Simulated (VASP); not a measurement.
# BaAs2Rh2 (I4/mmm) in VASP: single point with r2SCAN

Aim: the single point of BaAs2Rh2 with r2SCAN.

All numbers are computed with VASP 6.6.1; they aren't measurements. Logs are shortened: lines on timing, memory, paths and dates and some standing lists are left out, and cuts for length are marked.

**1. The cell of the first run**

It takes space group I4/mmm (No. 139, tetragonal). Conventional cell: a = 4.061 Å, b = 4.061 Å, c = 13.060 Å, α = 90.00°, β = 90.00°, γ = 90.00°. Ba (site symmetry 4/mmm) has 10 As at 3.44 to 4.63 Å and 8 Rh at 3.85 Å and 4 Ba at 4.06 Å within 4.7 Å. As (site symmetry 4mm) has 4 Rh at 2.45 Å within 3.2 Å. Within 3.2 Å of Rh (site symmetry -4m2) lie 4 As at 2.45 Å and 4 Rh at 2.87 Å.

**2. Single point, r2SCAN**

Contents of POSCAR:

```
BaAs2Rh2
1.0
   -2.0306114045      2.0306114045      6.5301503660
    2.0306114045     -2.0306114045      6.5301503660
    2.0306114045      2.0306114045     -6.5301503660
Ba As Rh
1 2 2
Direct
    0.0000000000      0.0000000000      0.0000000000
    0.3547591700      0.3547591700      0.0000000000
    0.6452408300      0.6452408300      0.0000000000
    0.7500000000      0.2500000000      0.5000000000
    0.2500000000      0.7500000000      0.5000000000
```

Contents of INCAR.step1:

```
PREC = Accurate
ENCUT = 550
ISMEAR = 0
SIGMA = 0.1
LREAL = F
LASPH = T
NELM = 120
NBANDS = 33
GGA = PE
ALGO = Normal
EDIFF = 1E-5
LWAVE = T
LCHARG = F
GGA_COMPAT = F
```

Contents of INCAR.step2:

```
PREC = Accurate
ENCUT = 550
EDIFF = 1E-6
ISMEAR = 0
SIGMA = 0.1
LREAL = F
LASPH = T
NELM = 120
ALGO = Normal
ISIF = 2
LWAVE = F
LCHARG = F
METAGGA = R2SCAN
LMIXTAU = T
NBANDS = 33
ISTART = 1
GGA_COMPAT = F
```

Contents of KPOINTS:

```
Automatic mesh
0
Gamma
  6 6 6
```

Potentials or basis: VASP PAW PBE potentials, release 64 (Ba_sv, As, Rh_pv).

Command:

```console
> cat potpaw_PBE.64/Ba_sv/POTCAR potpaw_PBE.64/As/POTCAR potpaw_PBE.64/Rh_pv/POTCAR > POTCAR
> cp INCAR.step1 INCAR
> mpirun -np 1 vasp_std > vasp.out
> cp INCAR.step2 INCAR
> mpirun -np 1 vasp_std > vasp.out
```

OUTCAR:

```text
PREC = Accurate
   ENCUT = 550
   EDIFF = 1E-6
   ISMEAR = 0
   LREAL = F
   LASPH = T
   NELM = 120
   ISIF = 2
   METAGGA = R2SCAN
   ISTART = 1

 ion  position               nearest neighbor table
   1  0.000  0.000  0.000-   3 3.44   3 3.44   3 3.44   2 3.44   3 3.44   2 3.44   2 3.44   2 3.44
                             5 3.85   4 3.85   5 3.85   4 3.85   4 3.85   4 3.85   5 3.85   5 3.85
   2  0.355  0.355  0.000-   4 2.45   5 2.45   5 2.45   4 2.45   1 3.44   1 3.44   1 3.44   1 3.44

   3  0.645  0.645  0.000-   5 2.45   4 2.45   4 2.45   5 2.45   1 3.44   1 3.44   1 3.44   1 3.44

   4  0.750  0.250  0.500-   2 2.45   3 2.45   2 2.45   3 2.45   5 2.87   5 2.87   5 2.87   5 2.87
                             1 3.85   1 3.85   1 3.85   1 3.85
   5  0.250  0.750  0.500-   2 2.45   3 2.45   2 2.45   3 2.45   4 2.87   4 2.87   4 2.87   4 2.87
                             1 3.85   1 3.85   1 3.85   1 3.85

  LATTYP: Found a body centered tetragonal cell.
 ALAT       =     4.0612228090
 C/A-ratio  =     3.2158542750

  Lattice vectors:

 A1 = (  -2.0306114045,   2.0306114045,   6.5301503660)
 A2 = (   2.0306114045,  -2.0306114045,   6.5301503660)
 A3 = (   2.0306114045,   2.0306114045,  -6.5301503660)

Analysis of symmetry for initial positions (statically):
=====================================================================
 Subroutine PRICEL returns:
 Original cell was already a primitive cell.

 Routine SETGRP: Setting up the symmetry group for a
 body centered tetragonal supercell.

 Subroutine GETGRP returns: Found 16 space group operations
 (whereof 16 operations were pure point group operations)
 out of a pool of 16 trial point group operations.

The static configuration has the point symmetry D_4h.

Analysis of symmetry for dynamics (positions and initial velocities):
=====================================================================
 Subroutine PRICEL returns:
 Original cell was already a primitive cell.

 Routine SETGRP: Setting up the symmetry group for a
 body centered tetragonal supercell.

 Subroutine GETGRP returns: Found 16 space group operations
 (whereof 16 operations were pure point group operations)
 out of a pool of 16 trial point group operations.

The dynamic configuration has the point symmetry D_4h.

 Subroutine INISYM returns: Found 16 space group operations
 (whereof 16 operations are pure point group operations),
 and found     1 'primitive' translations

----------------------------------------------------------------------------------------

                                     Primitive cell

  volume of cell :     107.7052

  direct lattice vectors                    reciprocal lattice vectors
    -2.030611405  2.030611405  6.530150366     0.000000000  0.246231258  0.076567915
     2.030611405 -2.030611405  6.530150366     0.246231258  0.000000000  0.076567915
     2.030611405  2.030611405 -6.530150366     0.246231258  0.246231258  0.000000000

  length of vectors
     7.133696738  7.133696738  7.133696738     0.257861354  0.257861354  0.348223584

  position of ions in fractional coordinates (direct lattice)
     0.000000000  0.000000000  0.000000000
     0.354759170  0.354759170  0.000000000
     0.645240830  0.645240830  0.000000000
     0.750000000  0.250000000  0.500000000
     0.250000000  0.750000000  0.500000000

  ion indices of the primitive-cell ions
   primitive index   ion index
                 1           1
                 2           2
                 3           3
                 4           4
                 5           5

----------------------------------------------------------------------------------------

 KPOINTS: Automatic mesh

Automatic generation of k-mesh.
 Grid dimensions read from file:
 generate k-points for:    6    6    6

 Generating k-lattice:

  Cartesian coordinates                     Fractional coordinates (reciprocal lattice)
     0.000000000  0.041038543  0.012761319     0.166666667 -0.000000000  0.000000000
     0.041038543  0.000000000  0.012761319    -0.000000000  0.166666667  0.000000000
     0.041038543  0.041038543  0.000000000     0.000000000  0.000000000  0.166666667

  Length of vectors
     0.042976892  0.042976892  0.058037264

  Shift w.r.t. Gamma in fractional coordinates (k-lattice)
     0.000000000  0.000000000  0.000000000

 Subroutine IBZKPT returns following result:
 ===========================================

 Found     30 irreducible k-points:

 Following reciprocal coordinates:
            Coordinates               Weight
  0.000000  0.000000  0.000000      1.000000
  0.166667 -0.000000  0.000000      8.000000
  0.333333 -0.000000  0.000000      8.000000
  0.500000 -0.000000  0.000000      4.000000
  0.166667  0.166667  0.000000      8.000000
  0.333333  0.166667  0.000000     16.000000
[... 16 lines left out ...]
 -0.333333 -0.333333  0.166667      8.000000
 -0.166667 -0.333333  0.166667      8.000000
 [... further k-points ...]
   k-points           NKPTS =     30   k-points in BZ     NKDIM =     30   number of bands    NBANDS=     33
   number of dos      NEDOS =    301   number of ions     NIONS =      5
   total plane-waves  NPLWV = 175616
   dimension x,y,z NGX =    56 NGY =   56 NGZ =   56
   dimension x,y,z NGXF=   112 NGYF=  112 NGZF=  112
   ions per type =               1   2   2
   NGX,Y,Z   is equivalent  to a cutoff of  13.05, 13.05, 13.05 a.u.
   NGXF,Y,Z  is equivalent  to a cutoff of  26.10, 26.10, 26.10 a.u.
 SYSTEM =  unknown system
   PREC   = accura    normal or accurate (medium, high low for compatibility)
   ISTART =      1    job   : 0-new  1-cont  2-samecut
   ICHARG =      0    charge: 1-file 2-atom 10-const
   ISPIN  =      1    spin polarized calculation?
   LNONCOLLINEAR =      F non collinear calculations
   LSORBIT =      F    spin-orbit coupling
   LASPH  =      T    aspherical Exc in radial PAW
   ENCUT  =  550.0 eV  40.42 Ry    6.36 a.u.  13.64 13.64 13.64*2*pi/ulx,y,z
   NELM   =    120;   NELMIN=  2; NELMDL=  0     # of ELM steps
   EDIFF  = 0.1E-05   stopping-criterion for ELM
   LREAL  =      F    real-space projection
   EDIFFG = 0.1E-04   stopping-criterion for IOM
   NSW    =      0    number of steps for IOM
   IBRION =     -1    ionic relax: 0-MD 1-quasi-New 2-CG
   NFREE  =      0    steps in history (QN), initial steepest desc. (CG)
   ISIF   =      2    stress and relaxation
   ISYM   =      2    0-nonsym 1-usesym 2-fastsym
   POTIM  = 0.5000    time-step for ionic-motion
   TEBEG  =    0.0;   TEEND  =   0.0 temperature during run
   PSTRESS=    0.0 pullay stress
   NELECT =      50.0000    total number of electrons
   NUPDOWN=      -1.0000    fix difference up-down
   EMIN   =  10.00;   EMAX   =-10.00  energy-range for DOS
   EFERMI =   0.00;   METHOD = LEGACY
   ISMEAR =     0;   SIGMA  =   0.10  broadening in eV -4-tet -1-fermi 0-gaus
   EFERMI_NEDOS =   21; number of points for ismear=-14 and -15
   IALGO  =     38    algorithm
   IMIX   =      4    mixing-type and parameters
     AMIX     =   0.40;   BMIX     =  1.00
     AMIX_MAG =   1.60;   BMIX_MAG =  1.00
  volume/ion in A,a.u.               =      21.54       145.37
  Fermi-wavevector in a.u.,A,eV,Ry     =   1.267611  2.395437 21.862343  1.606837
  Thomas-Fermi vector in A             =   2.400749
   LORBIT       =      0    0 simple, 1 ext, 2 COOP (PROOUT), +10 PAW based schemes
   METAGGA = R2SCAN    functional components
   LHFCALC =     F    Hartree Fock is set to
   AEXX    =    0.0000 exact exchange contribution
   IVDW    =     0    specifies the selected vdW correction
   LEPSILON=     F    determine dielectric tensor
   LRPA    =     F    only Hartree local field effects (RPA)
 non-spin polarized calculation
 Gauss-broadening in eV      SIGMA  =   0.10
  energy-cutoff  :      550.00
  volume of cell :      107.71
 maximum number of plane-waves:      3177
 NGX is ok and might be reduce to    56
   NGX = 27   NGY = 27   NGZ = 27

 number of electron      50.0000001 magnetization

 Free energy of the ion-electron system (eV)
  ---------------------------------------------------
  ext. energy  EPLUGINS =         0.00000000
  ---------------------------------------------------
  free energy    TOTEN  =      -108.74203150 eV

  energy without entropy =     -108.73038079  energy(sigma->0) =     -108.73620614

 E-fermi :   6.7057     XC(G=0): -11.3520

 val. band max:        6.6931493648   @ k =   0.1667   0.1667   0.1667
 cond. band min:       6.7679535443   @ k =  -0.1667   0.1667   0.0000
 fundamental gap:      0.0748041794
 Fermi energy:         6.7057153655

 k-point     1 :       0.0000    0.0000    0.0000
  band No.  band energies     occupation
      1     -41.8175      2.00000
      2     -41.8175      2.00000
      3     -41.6165      2.00000
      4     -41.6165      2.00000
      5     -41.6012      2.00000
      6     -41.5506      2.00000
[... 25 lines left out ...]
     32      11.5716      0.00000
     33      11.8747      0.00000

 k-point     2 :       0.1667   -0.0000    0.0000
  band No.  band energies     occupation
      1     -41.8056      2.00000
      2     -41.8042      2.00000
      3     -41.6315      2.00000
      4     -41.6301      2.00000
      5     -41.5977      2.00000
      6     -41.5539      2.00000
[... 25 lines left out ...]
     32      11.2768      0.00000
     33      11.7531      0.00000
[... 754 lines left out ...]
     32      11.4894      0.00000
     33      11.9542      0.00000

 k-point    24 :      -0.1667   -0.3333    0.1667
  band No.  band energies     occupation
      1     -41.8056      2.00000
      2     -41.8042      2.00000
      3     -41.6315      2.00000
      4     -41.6301      2.00000
      5     -41.5977      2.00000
      6     -41.5539      2.00000
[... 25 lines left out ...]
     32      11.2761      0.00000
     33      11.4513      0.00000

 [... further k-points ...]

------------------------ aborting loop because EDIFF is reached ----------------------------------------

  FORCE on cell =-STRESS in cart. coord.  units (eV):
  Direction    XX          YY          ZZ          XY          YZ          ZX
  --------------------------------------------------------------------------------------
  -------------------------------------------------------------------------------------
  Total       -0.0246537     -0.0246537     -0.0178376      0.0000000     -0.0000000      0.0000000
  in kB       -0.3667377     -0.3667377     -0.2653447      0.0000000     -0.0000000      0.0000000
  external PRESSURE =      -0.3329400 kB  Pullay stress =       0.0000000 kB

 VOLUME and BASIS-vectors are now :
 -----------------------------------------------------------------------------
  energy-cutoff  :      550.00
  volume of cell :      107.71
      direct lattice vectors                 reciprocal lattice vectors
    -2.030611405  2.030611405  6.530150366     0.000000000  0.246231258  0.076567915
     2.030611405 -2.030611405  6.530150366     0.246231258  0.000000000  0.076567915
     2.030611405  2.030611405 -6.530150366     0.246231258  0.246231258  0.000000000

 POSITION                                       TOTAL-FORCE (eV/Angst)
 -----------------------------------------------------------------------------------
      0.00000      0.00000      0.00000        -0.000000     -0.000000     -0.000000
      0.00000      0.00000      4.63326        -0.000000     -0.000000      0.002156
      0.00000      0.00000      8.42704         0.000000      0.000000     -0.002156
      0.00000      2.03061      3.26508        -0.000000     -0.000000     -0.000000
      2.03061      0.00000      3.26508        -0.000000     -0.000000     -0.000000
 -----------------------------------------------------------------------------------
    total drift:                               -0.000000     -0.000000      0.000000

  FREE ENERGIE OF THE ION-ELECTRON SYSTEM (eV)
  ---------------------------------------------------
  free  energy   TOTEN  =      -108.7420314963 eV

  energy  without entropy=     -108.7303807855  energy(sigma->0) =     -108.73620614
```

It took 12 min on 1 thread of Intel Xeon (Emerald Rapids), shared host; peak memory 0.54 GiB.

Results:

- Free energy: -108.7420 eV
- Pressure: 0.0 GPa
- Band gap on the k mesh: zero (bands 25 and 26 overlap by 1.99 eV)

Forces on the atoms (eV/Å):
```
Ba   0.000  0.000  0.000
As   0.000  0.000  0.002
As   0.000  0.000 -0.002
Rh   0.000  0.000  0.000
Rh   0.000  0.000  0.000
```

Caveat: the PAW data sets were made with another functional, which shifts forces and pressure a little; spin-orbit coupling is left out, which moves the levels of the heavy elements.

The gap in the log of VASP goes by the Fermi energy; the results here count the filled bands.